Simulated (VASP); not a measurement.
# BaReO3 (Pm-3m) in VASP: single point with PBEsol

Aim: the single point of BaReO3 with PBEsol.

Program: VASP 6.6.1. These are calculated values, not measurements. Logs are shortened: lines on timing, memory, paths and dates and some standing lists are left out, and cuts for length are marked.

## Step 1: The cell of the first run

The structure is cubic, space group Pm-3m (No. 221). The conventional cell has a = 4.065 Å, b = 4.065 Å, c = 4.065 Å, α = 90.00°, β = 90.00°, γ = 90.00°. Within 3.8 Å of Ba (site symmetry m-3m) lie 12 O at 2.87 Å and 8 Re at 3.52 Å. Within 2.7 Å of Re (site symmetry m-3m) lie 6 O at 2.03 Å. O (site symmetry 4/mmm) has 2 Re at 2.03 Å within 2.7 Å.

## Step 2: Single point, PBEsol

File INCAR:

```
PREC = Accurate
ENCUT = 520
EDIFF = 1E-6
ISMEAR = -1
SIGMA = 0.05
LREAL = False
LASPH = True
NELM = 60
ALGO = Normal
ISIF = 2
LWAVE = False
LCHARG = False
GGA = PS
NBANDS = 26
```

File KPOINTS:

```
Automatic mesh
0
Gamma
  6 6 6
```

File POSCAR:

```
BaReO3
1.0
    4.0647320000      0.0000000000      0.0000000000
    0.0000000000      4.0647320000      0.0000000000
    0.0000000000      0.0000000000      4.0647320000
Ba Re O
1 1 3
Direct
    0.0000000000      0.0000000000      0.0000000000
    0.5000000000      0.5000000000      0.5000000000
    0.5000000000      0.5000000000      0.0000000000
    0.5000000000      0.0000000000      0.5000000000
    0.0000000000      0.5000000000      0.5000000000
```

Potentials or basis: VASP PAW PBE potentials, release 64 (Ba_sv, Re, O).

Launch:

```
$ cat potpaw_PBE.64/Ba_sv/POTCAR potpaw_PBE.64/Re/POTCAR potpaw_PBE.64/O/POTCAR > POTCAR
$ mpirun -np 1 vasp_std > vasp.out
```

OUTCAR:

```text
PREC = Accurate
   ENCUT = 520
   EDIFF = 1E-6
   ISMEAR = -1
   LREAL = False
   LASPH = True
   NELM = 60
   ISIF = 2
   GGA = PS

 ion  position               nearest neighbor table
   1  0.000  0.000  0.000-   3 2.87   4 2.87   5 2.87   4 2.87   5 2.87   3 2.87   5 2.87   5 2.87
                             3 2.87   4 2.87   4 2.87   3 2.87   2 3.52   2 3.52   2 3.52   2 3.52
   2  0.500  0.500  0.500-   3 2.03   4 2.03   5 2.03   3 2.03   4 2.03   5 2.03   1 3.52   1 3.52
                             1 3.52   1 3.52   1 3.52   1 3.52   1 3.52   1 3.52
   3  0.500  0.500  0.000-   2 2.03   2 2.03   1 2.87   1 2.87   1 2.87   1 2.87
   4  0.500  0.000  0.500-   2 2.03   2 2.03   1 2.87   1 2.87   1 2.87   1 2.87
   5  0.000  0.500  0.500-   2 2.03   2 2.03   1 2.87   1 2.87   1 2.87   1 2.87

  LATTYP: Found a simple cubic cell.
 ALAT       =     4.0647320000

  Lattice vectors:

 A1 = (   4.0647320000,   0.0000000000,   0.0000000000)
 A2 = (   0.0000000000,   4.0647320000,   0.0000000000)
 A3 = (   0.0000000000,   0.0000000000,   4.0647320000)

Analysis of symmetry for initial positions (statically):
=====================================================================
 Subroutine PRICEL returns:
 Original cell was already a primitive cell.

 Routine SETGRP: Setting up the symmetry group for a
 simple cubic supercell.

 Subroutine GETGRP returns: Found 48 space group operations
 (whereof 48 operations were pure point group operations)
 out of a pool of 48 trial point group operations.

The static configuration has the point symmetry O_h .

Analysis of symmetry for dynamics (positions and initial velocities):
=====================================================================
 Subroutine PRICEL returns:
 Original cell was already a primitive cell.

 Routine SETGRP: Setting up the symmetry group for a
 simple cubic supercell.

 Subroutine GETGRP returns: Found 48 space group operations
 (whereof 48 operations were pure point group operations)
 out of a pool of 48 trial point group operations.

The dynamic configuration has the point symmetry O_h .

 Subroutine INISYM returns: Found 48 space group operations
 (whereof 48 operations are pure point group operations),
 and found     1 'primitive' translations

----------------------------------------------------------------------------------------

                                     Primitive cell
[... 91 lines left out ...]
   NELM   =     60;   NELMIN=  2; NELMDL= -5     # of ELM steps
   EDIFF  = 0.1E-05   stopping-criterion for ELM
   LREAL  =      F    real-space projection
   EDIFFG = 0.1E-04   stopping-criterion for IOM
   NSW    =      0    number of steps for IOM
   IBRION =     -1    ionic relax: 0-MD 1-quasi-New 2-CG
   NFREE  =      0    steps in history (QN), initial steepest desc. (CG)
   ISIF   =      2    stress and relaxation
   ISYM   =      2    0-nonsym 1-usesym 2-fastsym
   POTIM  = 0.5000    time-step for ionic-motion
   TEBEG  =    0.0;   TEEND  =   0.0 temperature during run
   PSTRESS=    0.0 pullay stress
   NELECT =      35.0000    total number of electrons
   NUPDOWN=      -1.0000    fix difference up-down
   EMIN   =  10.00;   EMAX   =-10.00  energy-range for DOS
   EFERMI =   0.00;   METHOD = LEGACY
   ISMEAR =    -1;   SIGMA  =   0.05  broadening in eV -4-tet -1-fermi 0-gaus
   EFERMI_NEDOS =   21; number of points for ismear=-14 and -15
   IALGO  =     38    algorithm
   IMIX   =      4    mixing-type and parameters
     AMIX     =   0.40;   BMIX     =  1.00
     AMIX_MAG =   1.60;   BMIX_MAG =  1.00
  volume/ion in A,a.u.               =      13.43        90.64
  Fermi-wavevector in a.u.,A,eV,Ry     =   1.317444  2.489609 23.615081  1.735659
  Thomas-Fermi vector in A             =   2.447485
   LORBIT       =      0    0 simple, 1 ext, 2 COOP (PROOUT), +10 PAW based schemes
   GGA     = PS    functional components
   LHFCALC =     F    Hartree Fock is set to
   AEXX    =    0.0000 exact exchange contribution
   IVDW    =     0    specifies the selected vdW correction
   LEPSILON=     F    determine dielectric tensor
   LRPA    =     F    only Hartree local field effects (RPA)
 non-spin polarized calculation
  energy-cutoff  :      520.00
  volume of cell :       67.16
 maximum number of plane-waves:      1856
   NGX = 15   NGY = 15   NGZ = 15

 number of electron      34.9999977 magnetization

 Free energy of the ion-electron system (eV)
  ---------------------------------------------------
  ext. energy  EPLUGINS =         0.00000000
  ---------------------------------------------------
  free energy    TOTEN  =       -41.26811022 eV

  energy without entropy =      -41.23563700  energy(sigma->0) =      -41.25187361

 E-fermi :   5.7272     XC(G=0): -11.5948

 val. band max:        5.6930746315   @ k =   0.3333   0.3333   0.1667
 cond. band min:       5.7877728301   @ k =   0.3333   0.3333   0.1667
 fundamental gap:      0.0946981986
 Fermi energy:         5.7272367721

 k-point     1 :       0.0000    0.0000    0.0000
  band No.  band energies     occupation
      1     -21.9914      2.00000
      2     -14.5416      2.00000
      3     -13.8543      2.00000
      4     -13.8543      2.00000
      5      -7.1720      2.00000
      6      -7.1720      2.00000
[... 569 lines left out ...]
     25      12.8259      0.00000
     26      12.8283      0.00000

------------------------ aborting loop because EDIFF is reached ----------------------------------------

  FORCE on cell =-STRESS in cart. coord.  units (eV):
  Direction    XX          YY          ZZ          XY          YZ          ZX
  --------------------------------------------------------------------------------------
  -------------------------------------------------------------------------------------
  Total       -2.8742830     -2.8742830     -2.8742830     -0.0000000     -0.0000000      0.0000000
  in kB      -68.5716122    -68.5716122    -68.5716122     -0.0000000     -0.0000000      0.0000000
  external PRESSURE =     -68.5716122 kB  Pullay stress =       0.0000000 kB

 VOLUME and BASIS-vectors are now :
 -----------------------------------------------------------------------------
  energy-cutoff  :      520.00
  volume of cell :       67.16
      direct lattice vectors                 reciprocal lattice vectors
     4.064732000  0.000000000  0.000000000     0.246018680  0.000000000  0.000000000
     0.000000000  4.064732000  0.000000000     0.000000000  0.246018680  0.000000000
     0.000000000  0.000000000  4.064732000     0.000000000  0.000000000  0.246018680

 POSITION                                       TOTAL-FORCE (eV/Angst)
 -----------------------------------------------------------------------------------
      0.00000      0.00000      0.00000         0.000000      0.000000      0.000000
      2.03237      2.03237      2.03237         0.000000      0.000000      0.000000
      2.03237      2.03237      0.00000         0.000000      0.000000      0.000000
      2.03237      0.00000      2.03237         0.000000      0.000000      0.000000
      0.00000      2.03237      2.03237         0.000000      0.000000      0.000000
 -----------------------------------------------------------------------------------
    total drift:                                0.000000      0.000000     -0.000000

  FREE ENERGIE OF THE ION-ELECTRON SYSTEM (eV)
  ---------------------------------------------------
  free  energy   TOTEN  =       -41.2681102152 eV

  energy  without entropy=      -41.2356369951  energy(sigma->0) =      -41.25187361
```

stdout:

```text
POSCAR found type information on POSCAR BaReO
 POSCAR found :  3 types and       5 ions
 scaLAPACK will be used
 -----------------------------------------------------------------------------
|                                                                             |
|                                                                             |
|     You enforced a specific xc type in the INCAR file but a different       |
|     I HOPE YOU KNOW WHAT YOU ARE DOING!                                     |
|                                                                             |
 -----------------------------------------------------------------------------

 LDA part: xc-table for (Slater+PW92), standard interpolation
 POSCAR, INCAR and KPOINTS ok, starting setup
 FFT: planning ... GRIDC
 FFT: planning ... GRID_SOFT
 FFT: planning ... GRID
 WAVECAR not read
 entering main loop
```

It took 28 s on 1 thread of Intel Xeon Platinum 8488C (Sapphire Rapids), shared host; peak memory 0.19 GiB.

What came out:

```yaml
Free_energy: -41.2681 eV
Pressure: -6.9 GPa
```

Caveat: the PAW data sets were made with another functional, which shifts forces and pressure a little; spin-orbit coupling is left out, which moves the levels of the heavy elements; an odd number of electrons without spin polarisation forces a metal; a magnetic or distorted state may lie lower.
